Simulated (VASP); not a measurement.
# Hf6MgO16 (a cell with a defect) in VASP: notebook, part 2 of 2

VASP 6.6.1.

## 4. Single point, PBE

Contents of INCAR:

```
SYSTEM = Hf6MgO16
PREC     = Accurate       ! precision mode
ENCUT    = 520            ! plane-wave cutoff, eV
EDIFF    = 1E-6           ! SCF threshold, eV
ISMEAR   = -1             ! smearing method
SIGMA    = 0.01           ! smearing width, eV
LREAL    = .FALSE.        ! projectors in reciprocal space
LASPH    = .TRUE.         ! aspherical terms in the spheres
NELM     = 120            ! most SCF steps
ALGO     = Normal         ! electronic algorithm
ISIF     = 2              ! what is computed and relaxed
LWAVE    = .FALSE.        ! write WAVECAR
LCHARG   = .FALSE.        ! write CHGCAR
GGA      = PE             ! functional
NBANDS   = 96             ! bands
NELECT   = 164.0        
GGA_COMPAT= .FALSE.
```

Contents of KPOINTS:

```
regular mesh
0
G
  1 1 1
  0 0 0
```

Contents of POSCAR:

```
Hf6MgO16
1.0
    0.0000000000      5.0690718900      5.1011025500
    5.2936327600      0.0000000000      5.1011025500
    5.2936327600      5.0690718900      0.0000000000
Hf Mg O
6 1 16
Direct
    0.2508131977      0.0190692417      0.0181802255
    0.7816772379      0.9931984701      0.4732710324
    0.2143296990      0.0575628941      0.4810670278
    0.7214645393      0.5278724300      0.0169745835
    0.2256699179      0.5053963493      0.4681241486
    0.7871673372      0.9810649051      0.9516239428
    0.5269075167      0.5526171441      0.6975608149
   -0.0160523237      0.2712448017      0.1092721498
    0.5249215834      0.8588122135      0.5336226859
    0.3677172070      0.4300742430      0.6802558964
    0.9165248762      0.9236837665      0.1808322181
    0.1355966013      0.3863154704      0.3429034186
    0.5998644701      0.9207613013      0.8221242403
    0.3709541078      0.6736922109      0.1203232017
    0.8520074214      0.1499826288      0.5924759395
    0.1378114495      0.8598185629      0.4018350695
    0.6743475130      0.3237651401      0.9194089330
    0.4125023643      0.0678298729      0.1448769867
    0.8945192667      0.6143182688      0.6718808894
    0.1917716204      0.1663801678      0.7196161248
    0.7349836708      0.6710492269      0.1737029882
    0.1065228922      0.8112859450      0.8120797832
    0.5641064366      0.2855496833      0.3467697751
```

Potentials or basis: VASP PAW PBE potentials, release 64 (Hf_pv, Mg, O).

The run is started by

```console
> cat potpaw_PBE.64/Hf_pv/POTCAR potpaw_PBE.64/Mg/POTCAR potpaw_PBE.64/O/POTCAR > POTCAR
> mpirun -np 1 vasp_gam > vasp.out
```

OUTCAR:

```text
SYSTEM = Hf6MgO16
   PREC = Accurate
   ENCUT = 520
   EDIFF = 1E-6
   ISMEAR = -1
   LREAL = .FALSE.
   LASPH = .TRUE.
   NELM = 120
   ISIF = 2
   GGA = PE
   NELECT = 164.0

 ion  position               nearest neighbor table
   1  0.251  0.019  0.018-   8 2.03  20 2.03  18 2.04  14 2.06  13 2.16  16 2.29  11 2.38   2 3.40
                             3 3.42   5 3.51   6 3.53   4 3.53   6 3.75   5 3.76   4 3.80
   2  0.782  0.993  0.473-  23 1.99  15 2.10  11 2.10  13 2.13  16 2.13   9 2.26  19 2.29   8 2.62
                             1 3.40   3 3.40   5 3.44   6 3.48   4 3.59   4 3.66   7 3.73   3 3.84
   3  0.214  0.058  0.481-  12 1.96   9 2.08  18 2.14  15 2.16  16 2.17  22 2.18  20 2.18   7 3.24
                             5 3.28   6 3.32   2 3.40   1 3.42   2 3.84
   4  0.721  0.528  0.017-  21 1.98   8 2.00  19 2.09  14 2.10  17 2.17  23 2.27  13 2.36   7 3.16
                             6 3.35   5 3.49   1 3.53   2 3.59   2 3.66   1 3.80
   5  0.226  0.505  0.468-  10 1.97  12 2.00  19 2.11  14 2.12  16 2.19  23 2.20  20 2.25   3 3.28
                             2 3.44   4 3.49   1 3.51   7 3.54   1 3.76
   6  0.787  0.981  0.952-  22 2.02  11 2.07  21 2.09  17 2.15  15 2.16  13 2.28  18 2.28   3 3.32
                             4 3.35   2 3.48   7 3.48   1 3.53   1 3.75   2 3.85
   7  0.527  0.553  0.698-  10 1.85  17 1.92   9 1.92  22 2.64  19 2.80   4 3.16   3 3.24   6 3.48
                             5 3.54   2 3.73
   8  0.984  0.271  0.109-   4 2.00   1 2.03   2 2.62
   9  0.525  0.859  0.534-   7 1.92   3 2.08   2 2.26
  10  0.368  0.430  0.680-   7 1.85   5 1.97
  11  0.917  0.924  0.181-   6 2.07   2 2.10   1 2.38
  12  0.136  0.386  0.343-   3 1.96   5 2.00
  13  0.600  0.921  0.822-   2 2.13   1 2.16   6 2.28   4 2.36
  14  0.371  0.674  0.120-   1 2.06   4 2.10   5 2.12
  15  0.852  0.150  0.592-   2 2.10   6 2.16   3 2.16
  16  0.138  0.860  0.402-   2 2.13   3 2.17   5 2.19   1 2.29
  17  0.674  0.324  0.919-   7 1.92   6 2.15   4 2.17
  18  0.413  0.068  0.145-   1 2.04   3 2.14   6 2.28
  19  0.895  0.614  0.672-   4 2.09   5 2.11   2 2.29   7 2.80
  20  0.192  0.166  0.720-   1 2.03   3 2.18   5 2.25
  21  0.735  0.671  0.174-   4 1.98   6 2.09
  22  0.107  0.811  0.812-   6 2.02   3 2.18   7 2.64
  23  0.564  0.286  0.347-   2 1.99   5 2.20   4 2.27

  LATTYP: Found a face centered orthorhombic cell.
 ALAT       =    10.1381437800
 B/A-ratio  =     1.0063188411
 C/A-ratio  =     1.0443001944

  Lattice vectors:

 A1 = (  -5.2936327600,   0.0000000000,  -5.1011025500)
 A2 = (  -5.2936327600,   5.0690718900,   0.0000000000)
 A3 = (   0.0000000000,   5.0690718900,  -5.1011025500)

Analysis of symmetry for initial positions (statically):
=====================================================================
 Subroutine PRICEL returns:
 Original cell was already a primitive cell.

 Routine SETGRP: Setting up the symmetry group for a
 face centered orthorhombic supercell.

 Subroutine GETGRP returns: Found  1 space group operations
 (whereof  1 operations were pure point group operations)
 out of a pool of  8 trial point group operations.

The static configuration has the point symmetry C_1 .

Analysis of symmetry for dynamics (positions and initial velocities):
=====================================================================
 Subroutine PRICEL returns:
 Original cell was already a primitive cell.

 Routine SETGRP: Setting up the symmetry group for a
 face centered orthorhombic supercell.

 Subroutine GETGRP returns: Found  1 space group operations
[... 104 lines left out ...]
   number of dos      NEDOS =    301   number of ions     NIONS =     23
   total plane-waves  NPLWV = 169344
   dimension x,y,z NGX =    54 NGY =   56 NGZ =   56
   dimension x,y,z NGXF=   108 NGYF=  112 NGZF=  112
   ions per type =               6   1  16
   NGX,Y,Z   is equivalent  to a cutoff of  12.48, 12.66, 12.70 a.u.
   NGXF,Y,Z  is equivalent  to a cutoff of  24.97, 25.33, 25.40 a.u.
 SYSTEM =  Hf6MgO16
   PREC   = accura    normal or accurate (medium, high low for compatibility)
   ISTART =      0    job   : 0-new  1-cont  2-samecut
   ICHARG =      2    charge: 1-file 2-atom 10-const
   ISPIN  =      1    spin polarized calculation?
   LNONCOLLINEAR =      F non collinear calculations
   LSORBIT =      F    spin-orbit coupling
   LASPH  =      T    aspherical Exc in radial PAW
   ENCUT  =  520.0 eV  38.22 Ry    6.18 a.u.  13.37 13.67 13.63*2*pi/ulx,y,z
   NELM   =    120;   NELMIN=  2; NELMDL= -5     # of ELM steps
   EDIFF  = 0.1E-05   stopping-criterion for ELM
   LREAL  =      F    real-space projection
   EDIFFG = 0.1E-04   stopping-criterion for IOM
   NSW    =      0    number of steps for IOM
   IBRION =     -1    ionic relax: 0-MD 1-quasi-New 2-CG
   NFREE  =      0    steps in history (QN), initial steepest desc. (CG)
   ISIF   =      2    stress and relaxation
   ISYM   =      2    0-nonsym 1-usesym 2-fastsym
   POTIM  = 0.5000    time-step for ionic-motion
   TEBEG  =    0.0;   TEEND  =   0.0 temperature during run
   PSTRESS=    0.0 pullay stress
   NELECT =     164.0000    total number of electrons
   NUPDOWN=      -1.0000    fix difference up-down
   EMIN   =  10.00;   EMAX   =-10.00  energy-range for DOS
   EFERMI =   0.00;   METHOD = LEGACY
   ISMEAR =    -1;   SIGMA  =   0.01  broadening in eV -4-tet -1-fermi 0-gaus
   EFERMI_NEDOS =   21; number of points for ismear=-14 and -15
   IALGO  =     38    algorithm
   IMIX   =      4    mixing-type and parameters
     AMIX     =   0.40;   BMIX     =  1.00
     AMIX_MAG =   1.60;   BMIX_MAG =  1.00
  volume/ion in A,a.u.               =      11.90        80.32
  Fermi-wavevector in a.u.,A,eV,Ry     =   1.380058  2.607931 25.913114  1.904560
  Thomas-Fermi vector in A             =   2.504970
   LORBIT       =      0    0 simple, 1 ext, 2 COOP (PROOUT), +10 PAW based schemes
   GGA     = PE    functional components
   LHFCALC =     F    Hartree Fock is set to
   AEXX    =    0.0000 exact exchange contribution
   IVDW    =     0    specifies the selected vdW correction
   LEPSILON=     F    determine dielectric tensor
   LRPA    =     F    only Hartree local field effects (RPA)
 non-spin polarized calculation
  energy-cutoff  :      520.00
  volume of cell :      273.76
 maximum number of plane-waves:      3694
 NGX is ok and might be reduce to    54
   NGX = 27   NGY = 27   NGZ = 27

 number of electron     164.0000008 magnetization

 Free energy of the ion-electron system (eV)
  ---------------------------------------------------
  ext. energy  EPLUGINS =         0.00000000
  ---------------------------------------------------
  free energy    TOTEN  =      -186.90133399 eV

  energy without entropy =     -186.90133399  energy(sigma->0) =     -186.90133399

 E-fermi :   2.8359     XC(G=0): -11.1444

 val. band max:        2.5910430562   @ k =   0.0000   0.0000   0.0000
 cond. band min:       6.9673916977   @ k =   0.0000   0.0000   0.0000
 fundamental gap:      4.3763486415
 Fermi energy:         2.8358839049

 k-point     1 :       0.0000    0.0000    0.0000
  band No.  band energies     occupation
      1     -27.5334      2.00000
      2     -27.5172      2.00000
      3     -27.4093      2.00000
      4     -27.3981      2.00000
      5     -27.3515      2.00000
      6     -27.2322      2.00000
[... 86 lines left out ...]
     93       8.4082      0.00000
     94       8.5120      0.00000
 [bands above 94 left out]

------------------------ aborting loop because EDIFF is reached ----------------------------------------

  FORCE on cell =-STRESS in cart. coord.  units (eV):
  Direction    XX          YY          ZZ          XY          YZ          ZX
  --------------------------------------------------------------------------------------
  -------------------------------------------------------------------------------------
  Total       50.4140609     48.4201872     51.8285144      1.1868786      3.5872857      2.7056163
  in kB      295.0434340    283.3744805    303.3213867      6.9460929     20.9942440     15.8343587
  external PRESSURE =     293.9131004 kB  Pullay stress =       0.0000000 kB

 VOLUME and BASIS-vectors are now :
 -----------------------------------------------------------------------------
  energy-cutoff  :      520.00
  volume of cell :      273.76
      direct lattice vectors                 reciprocal lattice vectors
     0.000000000  5.069071890  5.101102550    -0.094453095  0.098637386  0.098018026
     5.293632760  0.000000000  5.101102550     0.094453095 -0.098637386  0.098018026
     5.293632760  5.069071890  0.000000000     0.094453095  0.098637386 -0.098018026

 POSITION                                       TOTAL-FORCE (eV/Angst)
 -----------------------------------------------------------------------------------
      0.19718      1.36355      1.37670         0.036523      0.046457     -0.011045
      7.76295      6.36142      9.05382        -0.007294      0.009438      0.027692
      2.85131      3.52502      1.38695         0.031618      0.002737     -0.026666
      2.88422      3.74320      6.37300         0.023319      0.004078     -0.041861
      5.15346      3.51689      3.72924        -0.059677      0.012401     -0.015476
     10.23095      8.81406      9.01993        -0.023326      0.001713     -0.021216
[... 15 lines left out ...]
      8.59350      4.65646      4.68184         0.078050     -0.108334      0.035023
      3.34727      4.61730      4.33418         0.010173      0.048346      0.010267
 -----------------------------------------------------------------------------------
    total drift:                                0.000514     -0.000110      0.000783

  FREE ENERGIE OF THE ION-ELECTRON SYSTEM (eV)
  ---------------------------------------------------
  free  energy   TOTEN  =      -186.9013339875 eV

  energy  without entropy=     -186.9013339875  energy(sigma->0) =     -186.90133399
```

Run time: 81 s. Hardware: 1 thread of Intel Xeon Platinum 8259CL at 2.50GHz (Skylake/Cascade Lake), shared host; peak memory 0.41 GiB.

What came out:

```
Free energy   : -186.9013 eV
Largest force : 0.145 eV/Å
```

Forces on the atoms (eV/Å):
```
Hf   0.037  0.046 -0.011
Hf  -0.007  0.009  0.028
Hf   0.032  0.003 -0.027
Hf   0.023  0.004 -0.042
Hf  -0.060  0.012 -0.015
Hf  -0.023  0.002 -0.021
Mg  -0.002  0.000  0.002
O   -0.066 -0.050 -0.032
O    0.056 -0.067  0.035
O   -0.049 -0.133 -0.029
O    0.050 -0.044  0.003
O    0.030  0.137 -0.004
O    0.005  0.021  0.028
O    0.060  0.068  0.055
O   -0.082  0.087 -0.064
O    0.018 -0.046 -0.010
O   -0.004  0.076  0.017
O   -0.032 -0.013 -0.058
O    0.030  0.030  0.043
O   -0.022  0.026  0.009
O   -0.081 -0.110  0.049
O    0.078 -0.108  0.035
O    0.010  0.048  0.010
```

Levels at points of the mesh, in eV from the Fermi level:
```tsv
k point	band 80	band 81	band 82	band 83	band 84	band 85
(0.00, 0.00, 0.00)	-0.45	-0.30	-0.24	4.13	4.37	4.51
```

Caveat: the k points lie up to 1.06 Å⁻¹ apart, too coarse for converged energies, forces and pressures; the cell carries a net charge on a neutralising background, which shifts energy and pressure; the cell is charged against a uniform background, so pressure and absolute levels hang on convention; spin-orbit coupling is left out, which moves the levels of the heavy elements.
